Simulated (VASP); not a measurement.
# Band-edge properties of MgO, part 2 of 7

Wanted: where the band edges of MgO lie, how heavy the carriers are and how strain moves the gap. The start is a computed cell from the Materials Project.

VASP 6.6.1, plane waves and PAW; the level of theory is named at each step.

So far, least gap on mesh and path (eV): step 3 (bands on a dense mesh) 2.92.

**4. Effective masses**

Level of this step: PBEsol; plane waves and PAW (Mg, O) (VASP).

Masses follow from the curvature at each edge; two step lengths test the parabola and the numerical noise.

File INCAR:

```
SYSTEM = MgO
PREC = Accurate
ENCUT = 520
EDIFF = 1E-08
NELM = 100
ISMEAR = 0
SIGMA = 0.02
LREAL = .FALSE.
ALGO = Normal
GGA = PS
NBANDS = 10
LORBIT = 11
LWAVE = .FALSE.
LCHARG = .FALSE.
KPAR = 4
```

File POSCAR:

```
MgO
1.0
    2.9380209520      0.0000000000      0.0000000000
   -1.4690104760      2.5444007810      0.0000000000
    0.0000000000      0.0000000000      2.6796800000
Mg O
1 1
Direct
    0.0000000000      0.0000000000      0.0000000000
    0.3333333330      0.6666666670      0.5000000000
```

File KPOINTS:

```
Automatic mesh
0
Gamma
10 10 10
0 0 0
```

File KPOINTS_OPT:

```
points round the band edges
26
Reciprocal
  0.3333333300   0.3333333300   0.0000000000 1
  0.0000000000   0.0000000000   0.0000000000 1
  0.3295925255   0.3352037322   0.0000000000 1
  0.3370741345   0.3314629278   0.0000000000 1
  0.3333333300   0.3300936983   0.0000000000 1
  0.3333333300   0.3365729617   0.0000000000 1
  0.3333333300   0.3333333300  -0.0034118745 1
  0.3333333300   0.3333333300   0.0034118745 1
  0.3193053133   0.3403473384   0.0000000000 1
  0.3473613467   0.3263193216   0.0000000000 1
  0.3333333300   0.3211847112   0.0000000000 1
  0.3333333300   0.3454819488   0.0000000000 1
  0.3333333300   0.3333333300  -0.0127945295 1
  0.3333333300   0.3333333300   0.0127945295 1
 -0.0037408045   0.0018704022   0.0000000000 1
  0.0037408045  -0.0018704022   0.0000000000 1
  0.0000000000  -0.0032396317   0.0000000000 1
  0.0000000000   0.0032396317   0.0000000000 1
  0.0000000000   0.0000000000  -0.0034118745 1
  0.0000000000   0.0000000000   0.0034118745 1
 -0.0140280167   0.0070140084   0.0000000000 1
  0.0140280167  -0.0070140084   0.0000000000 1
  0.0000000000  -0.0121486188   0.0000000000 1
  0.0000000000   0.0121486188   0.0000000000 1
  0.0000000000   0.0000000000  -0.0127945295 1
  0.0000000000   0.0000000000   0.0127945295 1
```

Potentials, in the order of the species: Mg and O (PBE family, release 64).

Started as:

```console
mpirun -np 4 vasp_std
```

What it wrote:

```text
[... set-up lines as in an earlier step ...]
 entering main loop
       N       E                     dE             d eps       ncg     rms          rms(c)
[... 11 cycles as in an earlier step ...]
DAV:  12    -0.118165882082E+02   -0.96868E-06   -0.52086E-07  1866   0.651E-03    0.566E-04
DAV:  13    -0.118165883391E+02   -0.13095E-06   -0.13405E-08  1880   0.935E-04    0.196E-04
DAV:  14    -0.118165883552E+02   -0.16108E-07   -0.42743E-10   940   0.179E-04    0.346E-05
DAV:  15    -0.118165883656E+02   -0.10409E-07   -0.41692E-11   916   0.760E-05    0.594E-06
DAV:  16    -0.118165883667E+02   -0.10442E-08   -0.29925E-12   902   0.135E-05
   1 F= -.11816588E+02 E0= -.11816588E+02  d E =-.136032E-15
 Start KPOINTS_OPT (optional k-point list driver)
k-point batch [1-26\26]
       N       E                     dE             ncg
DAV:   1     0.112256438844E+04   -0.43285E+04      560
DAV:   2     0.437717174549E+03   -0.68485E+03      622
DAV:   3     0.421639874783E+03   -0.16077E+02      726
DAV:   4     0.421612252848E+03   -0.27622E-01      702
DAV:   5     0.421612191840E+03   -0.61009E-04      670
DAV:   6     0.421612191540E+03   -0.29962E-06      770
DAV:   7     0.421612191539E+03   -0.11153E-08      670
```

Wall time 3 s (4 MPI ranks of Intel Xeon 6975P-C (Granite Rapids), shared host); peak memory 0.61 GiB; 9 s of CPU time.

From OUTCAR (step 4):

```text
The static configuration has the point symmetry D_3h.

 Found     84 irreducible k-points:

   NELECT =       8.0000    total number of electrons

 E-fermi :   3.2811

 k-point     1 :       0.0000    0.0000    0.0000
  band No.  band energies     occupation
      1     -14.1884      2.00000
      2       2.5764      2.00000
      3       2.5764      2.00000
      4       2.7784      2.00000
      5       6.1047      0.00000
      6      14.8768      0.00000
      7      18.6327      0.00000
      8      18.6327      0.00000
      9      22.8345      0.00000
    ...

 k-point     2 :       0.1000    0.0000    0.0000
  band No.  band energies     occupation
      1     -14.0996      2.00000
      2       1.9007      2.00000
      3       2.5010      2.00000
      4       2.8106      2.00000
      5       6.7430      0.00000
      6      14.8957      0.00000
      7      17.6469      0.00000
      8      18.8917      0.00000
      9      23.7709      0.00000
    ...

  Total       -0.5330619     -0.5330619     -0.5667384      0.0000000      0.0000000     -0.0000000
  in kB      -42.6348661    -42.6348661    -45.3283505      0.0000000      0.0000000     -0.0000000
  external PRESSURE =     -43.5326943 kB  Pullay stress =       0.0000000 kB

 POSITION                                       TOTAL-FORCE (eV/Angst)
 -----------------------------------------------------------------------------------
      0.00000      0.00000      0.00000         0.000000      0.000000      0.000000
     -0.00000      1.69627      1.33984        -0.000000      0.000000      0.000000
 -----------------------------------------------------------------------------------
    total drift:                                0.000002     -0.000001     -0.000000

  FREE ENERGIE OF THE ION-ELECTRON SYSTEM (eV)
  ---------------------------------------------------
  free  energy   TOTEN  =       -11.8165883667 eV

  energy  without entropy=      -11.8165883667  energy(sigma->0) =      -11.81658837

[... 9 parts as in an earlier step ...]

[... 5 further parts left out ...]
```

Numbers from this step:

```yaml
electronic_steps: 16
bands: 10
irreducible_k_points: 84
fermi_energy: 3.281 eV
pressure: -4.353 GPa
```

Central differences; holes have negative curvature. Effective masses along the Cartesian axes:

```
edge  band from the gap  direction  step (Å⁻¹)  mass (electron masses)
 VBM                 -1          x       0.008                  -11.96
 VBM                 -1          y       0.008                  -11.96
 VBM                 -1          z       0.008                 -0.4625
 VBM                 -1          x        0.03                  -11.97
 VBM                 -1          y        0.03                  -11.95
 VBM                 -1          z        0.03                 -0.4631
 CBM                  1          x       0.008                  0.2982
 CBM                  1          y       0.008                  0.2982
 CBM                  1          z       0.008                  0.2793
 CBM                  1          x        0.03                   0.299
 CBM                  1          y        0.03                   0.299
 CBM                  1          z        0.03                  0.2804
```

The run ends at a pressure of -4.35 GPa.

**5. Dielectric tensor, Born charges and zone-centre modes**

Perturbation theory gives the screening, the Born charges and the zone-centre modes; it wants a tight threshold.

Changes to INCAR since step 4:

```diff
@@ -15 +15,3 @@
 KPAR = 4
+IBRION = 8
+LEPSILON = .TRUE.
```

POSCAR is that of step 4.

File KPOINTS:

```
Automatic mesh
0
Gamma
16 16 14
0 0 0
```

Started as:

```console
mpirun -np 4 vasp_std
```

What it wrote:

```text
[... set-up lines as in an earlier step ...]
 entering main loop
       N       E                     dE             d eps       ncg     rms          rms(c)
DAV:   1     0.135605462205E+02    0.13561E+02   -0.46394E+03  5592   0.705E+02
DAV:   2    -0.127999226786E+02   -0.26360E+02   -0.25395E+02  5416   0.137E+02
DAV:   3    -0.133809034498E+02   -0.58098E+00   -0.58057E+00  5762   0.187E+01
DAV:   4    -0.133822836258E+02   -0.13802E-02   -0.13801E-02  5348   0.104E+00
DAV:   5    -0.133822883058E+02   -0.46800E-05   -0.46800E-05  5602   0.598E-02    0.682E+00
DAV:   6    -0.118846187951E+02    0.14977E+01   -0.89300E+00  4892   0.171E+01    0.238E+00
DAV:   7    -0.118414647906E+02    0.43154E-01   -0.75116E-02  5222   0.257E+00    0.134E+00
DAV:   8    -0.118169621881E+02    0.24503E-01   -0.36699E-02  4914   0.216E+00    0.237E-01
DAV:   9    -0.118167541989E+02    0.20799E-03   -0.19553E-04  5768   0.114E-01    0.184E-01
DAV:  10    -0.118166144809E+02    0.13972E-03   -0.62958E-04  5040   0.217E-01    0.151E-02
DAV:  11    -0.118166131863E+02    0.12946E-05   -0.11914E-05  5240   0.225E-02    0.604E-03
DAV:  12    -0.118166139654E+02   -0.77910E-06   -0.67545E-07  5314   0.716E-03    0.519E-04
DAV:  13    -0.118166141078E+02   -0.14244E-06   -0.42318E-08  5348   0.129E-03    0.162E-04
DAV:  14    -0.118166141392E+02   -0.31341E-07   -0.90454E-10  2692   0.215E-04    0.279E-05
DAV:  15    -0.118166141476E+02   -0.84469E-08   -0.41454E-11  2558   0.662E-05
   1 F= -.11816614E+02 E0= -.11816614E+02  d E =-.303582E-49
 Linear response reoptimize wavefunctions to high precision
DAV:   1    -0.118166141490E+02   -0.14040E-08   -0.31659E-12  2752   0.156E-05
DAV:   2    -0.118166141490E+02    0.80718E-11   -0.66384E-13  2540   0.479E-06
 Linear response G [H, r] |phi>, progress :
  Direction:   1
       N       E                     dE             d eps       ncg     rms
RMM:   1    -0.279364681399E+02   -0.27936E+02    0.49563E+01 11167   0.500E+01
RMM:   2    -0.272335457551E+02    0.70292E+00   -0.68697E-01  7724   0.674E+00
RMM:   3    -0.272358268334E+02   -0.22811E-02   -0.44636E-03  7989   0.426E-01
RMM:   4    -0.272358740835E+02   -0.47250E-04   -0.56851E-05  8453   0.398E-02
RMM:   5    -0.272358742752E+02   -0.19166E-06   -0.24445E-07  8610   0.363E-03
RMM:   6    -0.272358742912E+02   -0.16054E-07   -0.23715E-08  8348   0.412E-04
RMM:   7    -0.272358742923E+02   -0.11087E-08   -0.36730E-08  6463   0.101E-04
 Linear response G [H, r] |phi>, progress :
  Direction:   2
       N       E                     dE             d eps       ncg     rms
RMM:   1    -0.300634086722E+02   -0.30063E+02    0.19174E+01 11019   0.497E+01
RMM:   2    -0.302607859856E+02   -0.19738E+00   -0.57693E-01  7725   0.625E+00
RMM:   3    -0.302631004310E+02   -0.23144E-02   -0.39615E-03  8007   0.406E-01
RMM:   4    -0.302631784814E+02   -0.78050E-04   -0.45540E-05  8534   0.369E-02
RMM:   5    -0.302631793190E+02   -0.83760E-06   -0.64199E-07  8704   0.334E-03
RMM:   6    -0.302631792945E+02    0.24561E-07   -0.60311E-08  8395   0.355E-04
RMM:   7    -0.302631792899E+02    0.45505E-08   -0.79638E-09  6451   0.826E-05
 Linear response G [H, r] |phi>, progress :
  Direction:   3
       N       E                     dE             d eps       ncg     rms
RMM:   1    -0.288423945515E+02   -0.28842E+02    0.30352E+01 10426   0.473E+01
RMM:   2    -0.287203069352E+02    0.12209E+00   -0.49503E-01  7716   0.558E+00
RMM:   3    -0.287224306579E+02   -0.21237E-02   -0.29267E-03  7923   0.361E-01
RMM:   4    -0.287224956123E+02   -0.64954E-04   -0.71311E-05  8597   0.378E-02
RMM:   5    -0.287224949570E+02    0.65528E-06   -0.14020E-06  8637   0.364E-03
RMM:   6    -0.287224948776E+02    0.79398E-07   -0.84549E-08  8215   0.435E-04
RMM:   7    -0.287224948705E+02    0.71273E-08   -0.55813E-09  6484   0.907E-05
 Linear response to external field (no local field effect), progress :
  Direction:   1
       N       E                     dE             d eps       ncg     rms          rms(c)
RMM:   1    -0.118982631838E+00   -0.11898E+00   -0.39248E-01 11158   0.170E+00
RMM:   2    -0.121963083654E+00   -0.29805E-02   -0.11012E-03  7661   0.234E-01
RMM:   3    -0.121966517202E+00   -0.34335E-05   -0.38203E-06  7926   0.136E-02
RMM:   4    -0.121966540697E+00   -0.23494E-07   -0.18850E-08  8059   0.113E-03
RMM:   5    -0.121966541288E+00   -0.59108E-09    0.15892E-10  6845   0.107E-04
 change of polarisation eV/A/(eV/A) component  1 :     0.244    -0.078    -0.024
 dielectric tensor                  component  1 :     3.204    -0.705    -0.219
 Linear response to external field (no local field effect), progress :
  Direction:   2
       N       E                     dE             d eps       ncg     rms          rms(c)
RMM:   1    -0.156407117077E+00   -0.15641E+00   -0.56056E-01 10905   0.181E+00
RMM:   2    -0.159179920230E+00   -0.27728E-02   -0.15044E-03  7594   0.259E-01
RMM:   3    -0.159186158275E+00   -0.62380E-05   -0.60242E-06  7966   0.160E-02
RMM:   4    -0.159186178556E+00   -0.20282E-07   -0.54985E-08  8112   0.132E-03
RMM:   5    -0.159186177091E+00    0.14653E-08   -0.22519E-09  6948   0.119E-04
 change of polarisation eV/A/(eV/A) component  2 :    -0.078     0.318    -0.038
 dielectric tensor                  component  2 :    -0.705     3.876    -0.341
 Linear response to external field (no local field effect), progress :
  Direction:   3
       N       E                     dE             d eps       ncg     rms          rms(c)
RMM:   1    -0.140923080972E+00   -0.14092E+00   -0.49493E-01 10668   0.163E+00
RMM:   2    -0.145480711325E+00   -0.45576E-02   -0.15289E-03  7547   0.227E-01
RMM:   3    -0.145486942083E+00   -0.62308E-05   -0.41821E-06  7885   0.126E-02
RMM:   4    -0.145486970581E+00   -0.28498E-07   -0.21212E-08  7842   0.102E-03
RMM:   5    -0.145486971070E+00   -0.48985E-09    0.25004E-10  6443   0.951E-05
 change of polarisation eV/A/(eV/A) component  3 :    -0.024    -0.038     0.291
 dielectric tensor                  component  3 :    -0.219    -0.341     3.628
 Linear response to external field, progress :
  Direction:   1
       N       E                     dE             d eps       ncg     rms          rms(c)
RMM:   1    -0.137901171489E+00   -0.13790E+00   -0.47858E-01 47510   0.172E+00
RMM:   2    -0.140571511594E+00   -0.26703E-02   -0.12692E-03 33064   0.232E-01    0.572E-01
RMM:   3    -0.137856300421E+00    0.27152E-02   -0.15479E-03 33080   0.304E-01    0.340E-01
RMM:   4    -0.145088830379E+00   -0.72325E-02   -0.28557E-03 33252   0.432E-01    0.327E-02
RMM:   5    -0.145869187034E+00   -0.78036E-03   -0.31654E-05 35002   0.509E-02    0.671E-03
RMM:   6    -0.145975771286E+00   -0.10658E-03   -0.30041E-07 36199   0.494E-03    0.250E-03
RMM:   7    -0.146004732647E+00   -0.28961E-04   -0.79920E-08 36040   0.245E-03    0.183E-04
RMM:   8    -0.146006012372E+00   -0.12797E-05    0.58819E-08 37436   0.357E-04    0.997E-05
RMM:   9    -0.146005702380E+00    0.30999E-06    0.12909E-07 32017   0.135E-04    0.636E-06
 change of polarisation eV/A/(eV/A) component  1 :     0.268    -0.000     0.013
 dielectric tensor                  component  1 :     3.422    -0.000     0.122
 Linear response to external field, progress :
  Direction:   2
       N       E                     dE             d eps       ncg     rms          rms(c)
RMM:   1    -0.138046115846E+00   -0.13805E+00   -0.48003E-01 26574   0.170E+00
RMM:   2    -0.140571435009E+00   -0.25253E-02   -0.12799E-03 18450   0.232E-01    0.573E-01
RMM:   3    -0.137863455222E+00    0.27080E-02   -0.15263E-03 18454   0.304E-01    0.340E-01
RMM:   4    -0.145095498648E+00   -0.72320E-02   -0.28546E-03 18570   0.432E-01    0.326E-02
RMM:   5    -0.145862797835E+00   -0.76730E-03   -0.32251E-05 19566   0.511E-02    0.664E-03
RMM:   6    -0.145978532352E+00   -0.11573E-03   -0.31142E-07 20203   0.506E-03    0.250E-03
RMM:   7    -0.146004780620E+00   -0.26248E-04   -0.83041E-08 20032   0.243E-03    0.184E-04
RMM:   8    -0.146005684724E+00   -0.90410E-06    0.36487E-08 20688   0.306E-04    0.913E-05
RMM:   9    -0.146005725364E+00   -0.40640E-07    0.53797E-08 17556   0.123E-04    0.118E-05
RMM:  10    -0.146005746077E+00   -0.20713E-07   -0.59414E-11 10438   0.237E-05    0.339E-06
 change of polarisation eV/A/(eV/A) component  2 :    -0.023     0.268    -0.027
 dielectric tensor                  component  2 :    -0.203     3.422    -0.241
 Linear response to external field, progress :
  Direction:   3
       N       E                     dE             d eps       ncg     rms          rms(c)
RMM:   1    -0.140923366067E+00   -0.14092E+00   -0.49493E-01 16434   0.163E+00
RMM:   2    -0.145480677088E+00   -0.45573E-02   -0.15286E-03 11536   0.227E-01    0.591E-01
RMM:   3    -0.142092525797E+00    0.33882E-02   -0.15466E-03 11561   0.305E-01    0.348E-01
RMM:   4    -0.149061434309E+00   -0.69689E-02   -0.29694E-03 11519   0.426E-01    0.321E-02
RMM:   5    -0.149701433612E+00   -0.64000E-03   -0.31745E-05 12237   0.509E-02    0.654E-03
RMM:   6    -0.149808113000E+00   -0.10668E-03   -0.33629E-07 12590   0.483E-03    0.244E-03
RMM:   7    -0.149821773669E+00   -0.13661E-04   -0.96456E-08 12344   0.240E-03    0.213E-04
RMM:   8    -0.149822164034E+00   -0.39036E-06    0.22490E-08 12933   0.416E-04    0.111E-04
RMM:   9    -0.149821897250E+00    0.26678E-06    0.30375E-08 11198   0.157E-04    0.654E-06
 change of polarisation eV/A/(eV/A) component  3 :    -0.005    -0.038     0.275
 dielectric tensor                  component  3 :    -0.049    -0.348     3.487
 Linear response DOF=           4
 Linear response progress:
  Degree of freedom:   1/  4
       N       E                     dE             d eps       ncg     rms          rms(c)
RMM:   1    -0.186005844687E-02   -0.18601E-02   -0.77051E-04 45147   0.506E-01
RMM:   2    -0.181344874328E-02    0.46610E-04   -0.12266E-04 31526   0.857E-02    0.322E-02
RMM:   3    -0.179562888444E-02    0.17820E-04   -0.10865E-05 33472   0.251E-02    0.178E-02
RMM:   4    -0.179807470830E-02   -0.24458E-05   -0.11346E-05 33429   0.257E-02    0.314E-03
RMM:   5    -0.179918628996E-02   -0.11116E-05   -0.18191E-07 34107   0.421E-03    0.342E-04
RMM:   6    -0.179917806310E-02    0.82269E-08    0.57059E-09 34018   0.391E-04    0.150E-04
 first order change of Fermi-energy  -0.16741E-01
 force on displaced ion       1 direction 1 :  -3.318  -0.000   0.000
 Born effective charge ion    1 direction 1 :   1.981   0.000   0.000
 Linear response progress:
  Degree of freedom:   2/  4
       N       E                     dE             d eps       ncg     rms          rms(c)
RMM:   1    -0.202956648209E-02   -0.20296E-02    0.24795E-03 15378   0.569E-01
RMM:   2    -0.209584529021E-02   -0.66279E-04   -0.11885E-04 11072   0.825E-02    0.311E-02
RMM:   3    -0.207496825441E-02    0.20877E-04   -0.14527E-05 11651   0.274E-02    0.165E-02
RMM:   4    -0.207572497563E-02   -0.75672E-06   -0.12277E-05 11755   0.246E-02    0.341E-03
RMM:   5    -0.207583258722E-02   -0.10761E-06   -0.20556E-07 11958   0.374E-03    0.378E-04
RMM:   6    -0.207553750102E-02    0.29509E-06   -0.18937E-09 12136   0.336E-04    0.151E-04
RMM:   7    -0.207539098509E-02    0.14652E-06   -0.10249E-09 12279   0.231E-04    0.244E-05
RMM:   8    -0.207541150219E-02   -0.20517E-07   -0.72005E-10 12555   0.199E-05    0.368E-06
RMM:   9    -0.207540909567E-02    0.24065E-08    0.30161E-10 11804   0.471E-06    0.840E-07
 first order change of Fermi-energy   0.78883E-04
 force on displaced ion       1 direction 3 :   0.000  -0.000  -3.392
 Born effective charge ion    1 direction 3 :   0.000  -0.000   2.092
 Linear response progress:
  Degree of freedom:   3/  4
       N       E                     dE             d eps       ncg     rms          rms(c)
RMM:   1    -0.354485619900E+00   -0.35449E+00    0.38158E-01 38044   0.421E+00
RMM:   2    -0.355044628837E+00   -0.55901E-03   -0.18307E-03 33179   0.337E-01    0.118E-01
RMM:   3    -0.356315445599E+00   -0.12708E-02   -0.28889E-04 31906   0.124E-01    0.652E-02
RMM:   4    -0.358227508467E+00   -0.19121E-02   -0.30841E-04 30643   0.131E-01    0.170E-02
RMM:   5    -0.358189368449E+00    0.38140E-04   -0.48443E-06 34830   0.212E-02    0.163E-03
RMM:   6    -0.358182818141E+00    0.65503E-05   -0.47056E-08 36496   0.183E-03    0.921E-04
RMM:   7    -0.358174438718E+00    0.83794E-05   -0.17377E-08 36377   0.774E-04    0.688E-05
RMM:   8    -0.358174461927E+00   -0.23208E-07   -0.31121E-08 36759   0.598E-05    0.255E-05
RMM:   9    -0.358174530313E+00   -0.68387E-07   -0.34748E-09 37225   0.449E-05    0.256E-06
RMM:  10    -0.358174535570E+00   -0.52563E-08   -0.30344E-08 34254   0.780E-06    0.961E-07
 first order change of Fermi-energy   0.17545E-01
 force on displaced ion       2 direction 1 :  -3.322  -0.000   0.000
 Born effective charge ion    2 direction 1 :  -1.982  -0.000   0.000
 Linear response progress:
  Degree of freedom:   4/  4
       N       E                     dE             d eps       ncg     rms          rms(c)
RMM:   1    -0.352668234579E+00   -0.35267E+00    0.38632E-01 13053   0.416E+00
RMM:   2    -0.354041080298E+00   -0.13728E-02   -0.19896E-03 11721   0.329E-01    0.123E-01
RMM:   3    -0.355320375451E+00   -0.12793E-02   -0.28032E-04 11148   0.123E-01    0.689E-02
RMM:   4    -0.357307854244E+00   -0.19875E-02   -0.30812E-04 10763   0.133E-01    0.170E-02
RMM:   5    -0.357261381534E+00    0.46473E-04   -0.53970E-06 12166   0.216E-02    0.179E-03
RMM:   6    -0.357251028478E+00    0.10353E-04   -0.43917E-08 12760   0.183E-03    0.968E-04
RMM:   7    -0.357241638912E+00    0.93896E-05   -0.52776E-09 12554   0.758E-04    0.615E-05
RMM:   8    -0.357241633995E+00    0.49169E-08    0.19572E-09 13015   0.590E-05    0.247E-05
 first order change of Fermi-energy   0.27334E-03
 force on displaced ion       2 direction 3 :  -0.000  -0.000  -3.384
 Born effective charge ion    2 direction 3 :   0.000   0.000  -2.093
 Born effective charges drift removed
 Linear response finished
```

Elapsed: 95 s, on 4 MPI ranks; peak memory 2.9 GiB.

(Continued in part 3 of 7.)

[Lines on the potential files, build, host, timing and source positions are cut from VASP's logs without a mark.]

[Logs are printed without paths, hosts, clocks, repeated set-up lines and the standing remarks that a program may print on its own settings, such as how far it seeks lower states.]

[Hosts, paths, dates, database ids (printed as entryN), source tags and the programs' standing remarks are cut or masked in the printed files.]

[In band tables of VASP the shares of atoms and orbitals are scaled to a sum of 1 inside the atoms' spheres.]
